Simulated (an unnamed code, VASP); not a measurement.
# CoTe in two plane-wave programs, part 2 of 2

Wanted: the spread between two codes on one cell, functional and k mesh.  The cell comes out of the VASP series on this material, whose earlier steps may have relaxed, scaled or displaced it; both programs get it as it stands.

VASP 6.6.1 and the unnamed code.

So far: The starting structure; the unnamed code: relaxation of cell and atoms, LDA.

## Step 3: VASP: relaxation of cell and atoms, LDA

Level of this step: LDA, spin-polarised from an antiferromagnetic start; plane waves and PAW (Te, Co) (VASP).

The same cell, functional (in two slightly different forms), mesh and smearing now go to VASP, with its own data sets and cutoff.

Lines of VASP's logs that name or quote its potential files are left out.

The input, INCAR:

```
SYSTEM = CoTe
PREC = Accurate
ENCUT = 450
EDIFF = 1E-06
NELM = 100
ISMEAR = 0
SIGMA = 0.03
LREAL = .FALSE.
ALGO = Normal
GGA = CA
NBANDS = 23
ISPIN = 2
MAGMOM = 0 0 2 -2
LMAXMIX = 4
LORBIT = 11
LWAVE = .FALSE.
LCHARG = .FALSE.
KPAR = 8
IBRION = 2
NSW = 50
ISIF = 3
EDIFFG = -0.006
```

The input, POSCAR:

```
CoTe
1.0
    3.8073442873      0.0000000000      0.0000000000
   -1.9036721436      3.2972568737      0.0000000000
    0.0000000000      0.0000000000      5.1837461044
Te Co
2 2
Direct
    0.6666666667      0.3333333333      0.7500000000
    0.3333333333      0.6666666667      0.2500000000
    0.0000000000      0.0000000000      0.5000000000
    0.0000000000      0.0000000000      0.0000000000
```

The input, KPOINTS:

```
Automatic mesh
0
Gamma
6 6 4
0 0 0
```

Potentials, in the order of the species: Te and Co (LDA family, release 64).

Command:

```console
$ mpirun -np 8 vasp_std
```

Numbers of over 12 decimals in the logs are rounded to 6 here.

Log:

```text
[banner, memory and clock lines left out]
running    8 mpi-ranks, on    1 nodes
 distrk:  each k-point on    1 cores,    8 groups
 distr:  one band on    1 cores,    1 groups

 POSCAR found type information on POSCAR TeCo
 POSCAR found :  2 types and       4 ions
|                                                                             |
|           W    W    AA    RRRRR   N    N  II  N    N   GGGG   !!!           |
|           W    W   A  A   R    R  NN   N  II  NN   N  G    G  !!!           |
|           W    W  A    A  R    R  N N  N  II  N N  N  G       !!!           |
|           W WW W  AAAAAA  RRRRR   N  N N  II  N  N N  G  GGG   !            |
|           WW  WW  A    A  R   R   N   NN  II  N   NN  G    G                |
|           W    W  A    A  R    R  N    N  II  N    N   GGGG   !!!           |
|                                                                             |
|     For optimal performance we recommend to set                             |
|       NCORE = 2 up to number-of-cores-per-socket                            |
|     NCORE specifies how many cores store one orbital (NPAR=cpu/NCORE).      |
|     This setting can greatly improve the performance of VASP for DFT.       |
|     The default, NCORE=1 might be grossly inefficient on modern             |
|     multi-core architectures or massively parallel machines. Do your        |
|     Unfortunately you need to use the default for GW and RPA                |
|     calculations (for HF NCORE is supported but not extensively tested      |
|     yet).                                                                   |
|                                                                             |

 LDA part: xc-table for (Slater(with rela. corr.)+CA(PZ))
 , standard interpolation
 POSCAR, INCAR and KPOINTS ok, starting setup
 FFT: planning ... GRIDC
 FFT: planning ... GRID_SOFT
 FFT: planning ... GRID
 WAVECAR not read
 entering main loop
       N       E                     dE             d eps       ncg     rms          rms(c)
DAV:   1     0.170157775619E+03    0.17016E+03   -0.11099E+04  1932   0.118E+03
DAV:   2    -0.140749486879E+02   -0.18423E+03   -0.17363E+03  1939   0.271E+02
DAV:   3    -0.247497771694E+02   -0.10675E+02   -0.10261E+02  2466   0.795E+01
DAV:   4    -0.250658107897E+02   -0.31603E+00   -0.31551E+00  2364   0.129E+01
DAV:   5    -0.250772394256E+02   -0.11429E-01   -0.11427E-01  2740   0.244E+00    0.173E+01
DAV:   6    -0.267127951673E+02   -0.16356E+01   -0.14187E+01  2144   0.597E+01    0.139E+01
DAV:   7    -0.246805925098E+02    0.20322E+01   -0.87079E+00  2296   0.528E+01    0.639E+00
DAV:   8    -0.245995455034E+02    0.81047E-01   -0.95151E-01  2797   0.107E+01    0.204E+00
DAV:   9    -0.245870024690E+02    0.12543E-01   -0.86792E-02  2522   0.358E+00    0.890E-01
DAV:  10    -0.245863163020E+02    0.68617E-03   -0.34214E-03  2257   0.515E-01    0.634E-01
DAV:  11    -0.245850721184E+02    0.12442E-02   -0.11488E-03  2852   0.386E-01    0.205E-01
DAV:  12    -0.245850912228E+02   -0.19104E-04   -0.31600E-04  3001   0.170E-01    0.500E-02
DAV:  13    -0.245851023490E+02   -0.11126E-04   -0.34613E-05  2971   0.860E-02    0.356E-02
DAV:  14    -0.245851028364E+02   -0.48744E-06   -0.16571E-05  2610   0.580E-02    0.153E-02
DAV:  15    -0.245851030213E+02   -0.18490E-06   -0.56066E-06  1680   0.312E-02
   1 F= -.24585103E+02 E0= -.24583912E+02  d E =-.245851E+02  mag=    -0.0000
 curvature:   0.00 expect dE= 0.000E+00 dE for cont linesearch  0.000E+00
 trial: gam= 0.00000 g(F)=  0.817E-48 g(S)=  0.741E-07 ort = 0.000E+00 (trialstep = 0.100E+01)
 search vector abs. value=  0.742E-07
 reached required accuracy - stopping structural energy minimisation
```

Parts of OUTCAR (step 3):

```text
ion  position               nearest neighbor table
   1  0.667  0.333  0.750-   3 2.55   4 2.55   3 2.55   4 2.55   3 2.55   4 2.55   2 3.40   2 3.40
                             2 3.40   2 3.40   2 3.40   2 3.40
   2  0.333  0.667  0.250-   3 2.55   4 2.55   3 2.55   4 2.55   3 2.55   4 2.55   1 3.40   1 3.40
                             1 3.40   1 3.40   1 3.40   1 3.40
   3  0.000  0.000  0.500-   1 2.55   2 2.55   2 2.55   1 2.55   1 2.55   2 2.55   4 2.59   4 2.59

  LATTYP: Found a hexagonal cell.
 ALAT       =     3.8073442873
 C/A-ratio  =     1.3615123071

 Subroutine GETGRP returns: Found 24 space group operations
 (whereof 12 operations were pure point group operations)

The static configuration has the point symmetry D_3d.
 The point group associated with its full space group is D_6h.

 Found     21 irreducible k-points:

   k-points           NKPTS =     21   k-points in BZ     NKDIM =     21   number of bands    NBANDS=     23

   dimension x,y,z NGX =    28 NGY =   28 NGZ =   36
   dimension x,y,z NGXF=    56 NGYF=   56 NGZF=   72

   ENCUT  =  450.0 eV  33.07 Ry    5.75 a.u.   6.59  6.59  8.97*2*pi/ulx,y,z

   NELECT =      30.0000    total number of electrons

 k-points in reciprocal lattice and weights: Automatic mesh
   0.00000000  0.00000000  0.00000000       0.007
   0.16666667 -0.00000000  0.00000000       0.042
   0.33333333 -0.00000000  0.00000000       0.042
   0.50000000 -0.00000000  0.00000000       0.021
   0.16666667  0.16666667  0.00000000       0.042
   0.33333333  0.16666667  0.00000000       0.083
   0.33333333  0.33333333  0.00000000       0.014
   0.00000000  0.00000000  0.25000000       0.014
   0.16666667 -0.00000000  0.25000000       0.083
[...]
0.33333333  0.16666667  0.50000000       0.083
   0.33333333  0.33333333  0.50000000       0.014

 average (electrostatic) potential at core
       1 -84.7284       2 -84.7284       3 -76.5380       4 -76.5380

 E-fermi :  11.5310

 spin component 1
 k-point     1 :       0.0000    0.0000    0.0000
  band No.  band energies     occupation
    ...
     10       9.6457      1.00000
     11      10.6401      1.00000
     12      10.6401      1.00000
     13      10.6893      1.00000
     14      10.6893      1.00000
     15      12.0740      0.00000
     16      13.0670      0.00000
     17      13.8105      0.00000
     18      13.8105      0.00000
     19      13.8146      0.00000
    ...

 k-point     2 :       0.1667   -0.0000    0.0000
  band No.  band energies     occupation
    ...
     10       9.7491      1.00000
     11      10.1097      1.00000
     12      10.5577      1.00000
     13      10.6492      1.00000
     14      10.6946      1.00000
     15      11.9117      0.00000
     16      12.5476      0.00000
     17      13.2581      0.00000
     18      13.9039      0.00000
     19      15.2484      0.00000
    ...

 k-point     3 :       0.3333   -0.0000    0.0000
  band No.  band energies     occupation
    ...
     11       9.9706      1.00000
     12      10.1307      1.00000
     13      10.5799      1.00000
     14      10.7143      1.00000
     15      11.1083      1.00000
     16      11.6115      0.00007
     17      12.9703      0.00000
     18      14.3148      0.00000
     19      15.0574      0.00000
     20      16.5974      0.00000
    ...

 k-point     4 :       0.5000   -0.0000    0.0000
  band No.  band energies     occupation
    ...
     12      10.0877      1.00000
     13      10.3162      1.00000
     14      10.5949      1.00000
     15      10.7331      1.00000
     16      11.3278      1.00000
     17      12.8174      0.00000
     18      14.5240      0.00000
     19      15.0969      0.00000
     20      15.8916      0.00000
     21      16.2523      0.00000
    ...

 k-point     5 :       0.1667    0.1667    0.0000
  band No.  band energies     occupation
    ...
     10       9.9307      1.00000
     11       9.9352      1.00000
     12      10.3776      1.00000
     13      10.6117      1.00000
     14      10.6955      1.00000
     15      11.5436      0.27563
     16      12.6584      0.00000
     17      12.6674      0.00000
     18      12.9101      0.00000
     19      15.7069      0.00000
    ...

 k-point     6 :       0.3333    0.1667    0.0000
  band No.  band energies     occupation
    ...
     11      10.0252      1.00000
     12      10.1729      1.00000
     13      10.5427      1.00000
     14      10.6649      1.00000
     15      10.7066      1.00000
     16      11.6981      0.00000
     17      12.2468      0.00000
     18      12.8406      0.00000
     19      14.8478      0.00000
     20      16.1541      0.00000
    ...

  Total        0.0016984      0.0016984     -0.0006131      0.0000000      0.0000000      0.0000000
  in kB        0.0418152      0.0418152     -0.0150950      0.0000000      0.0000000      0.0000000
  external PRESSURE =       0.0228451 kB  Pullay stress =       0.0000000 kB

  energy-cutoff  :      450.00
  volume of cell :       65.08
      direct lattice vectors                 reciprocal lattice vectors
     3.807344287  0.000000000  0.000000000     0.262650269  0.151641203  0.000000000
    -1.903672144  3.297256874  0.000000000     0.000000000  0.303282407  0.000000000
     0.000000000  0.000000000  5.183746104     0.000000000  0.000000000  0.192910683

 POSITION                                       TOTAL-FORCE (eV/Angst)
 -----------------------------------------------------------------------------------
      1.90367      1.09909      3.88781        -0.000000     -0.000000      0.000000
     -0.00000      2.19817      1.29594        -0.000000      0.000000      0.000000
      0.00000      0.00000      2.59187         0.000000      0.000000      0.000000
      0.00000      0.00000      0.00000         0.000000      0.000000      0.000000
 -----------------------------------------------------------------------------------
    total drift:                                0.000000     -0.000000      0.000000

  FREE ENERGIE OF THE ION-ELECTRON SYSTEM (eV)
  ---------------------------------------------------
  free  energy   TOTEN  =       -24.5851030213 eV

  energy  without entropy=      -24.5827202311  energy(sigma->0) =      -24.58391163

 reached required accuracy - stopping structural energy minimisation

 total charge
# of ion       s       p       d       tot
------------------------------------------
    1        1.353   1.955   0.142   3.450
    2        1.353   1.955   0.142   3.450
    3        0.411   0.480   7.589   8.480
    4        0.411   0.480   7.589   8.480
--------------------------------------------------
tot          3.528   4.870  15.462  23.860

 magnetization (x)
# of ion       s       p       d       tot
------------------------------------------
    1        0.000   0.000   0.000   0.000
    2        0.000   0.000   0.000   0.000
    3        0.000   0.000  -0.001  -0.001
    4       -0.000  -0.000   0.001   0.001
--------------------------------------------------
tot          0.000   0.000   0.000   0.000

[... 1 further part left out ...]
```

The moments of the start collapse, so the state is non-magnetic; other starts or orders were not tried. The run keeps the 24 symmetry operations of its start, so it cannot find a distortion of lower symmetry.

## Step 4: Differences

Known differences besides the PAW data sets themselves: the two LDA forms differ slightly; both relaxations stop at a tolerance, which leaves soft axes loose, and VASP keeps its plane-wave basis; the data sets hold 66 valence electrons in the unnamed code (default PAW (the set named soft_2) files) and 30 in VASP; the cutoff is 420 eV in the unnamed code and 450 eV in VASP; the unnamed code makes its cores anew for this functional, VASP keeps those of its LDA data sets; the unnamed code adds a Pulay correction to the stress that steers its cell, VASP none; site moments are counted in spheres of each program's own size. Total energies have different zeros and are not compared.

Compared:

```tsv
quantity	unnamed code	VASP	difference
volume (Å³)	65.06	65.08	-0.03 %
edge a after relaxation, in the typed setting (Å)	3.808	3.807	+0.02 %
edge c after relaxation, in the typed setting (Å)	5.180	5.184	-0.07 %
total moment (μB)	0.13	0.00	+0.13
moment on Co4 (μB)	0.06	0.00	+0.06
moment on Co3 (μB)	0.06	0.00	+0.06
```

The walks stopped with 0.00 GPa left in the unnamed code and 0.00 GPa in VASP; each walk ends within a tolerance, so the volume difference is uncertain by about these residues over the bulk modulus, most in soft cells.

## Step 5: Summary of results

| Item | Value |
| --- | --- |
| difference in edge c after relaxation, in the typed setting (relaxation of cell and atoms, LDA) | -0.073 % |

What this shows: The difference in edge c after relaxation, in the typed setting is -0.073 % (relaxation of cell and atoms, LDA), within the 1.2 % picked in this series as the mark of a large difference, as far as the stopping tolerances let one tell. Differences of this kind measure data sets and numerical settings, not the functional's error against experiment.

[Lines on the potential files, build, host, timing and source positions are cut from VASP's logs without a mark.]

[Logs are printed without paths, hosts, clocks, repeated set-up lines and the standing remarks that a program may print on its own settings, such as how far it seeks lower states.]

[Hosts, paths, dates, database ids (printed as entryN), source tags and the programs' standing remarks are cut or masked in the printed files.]
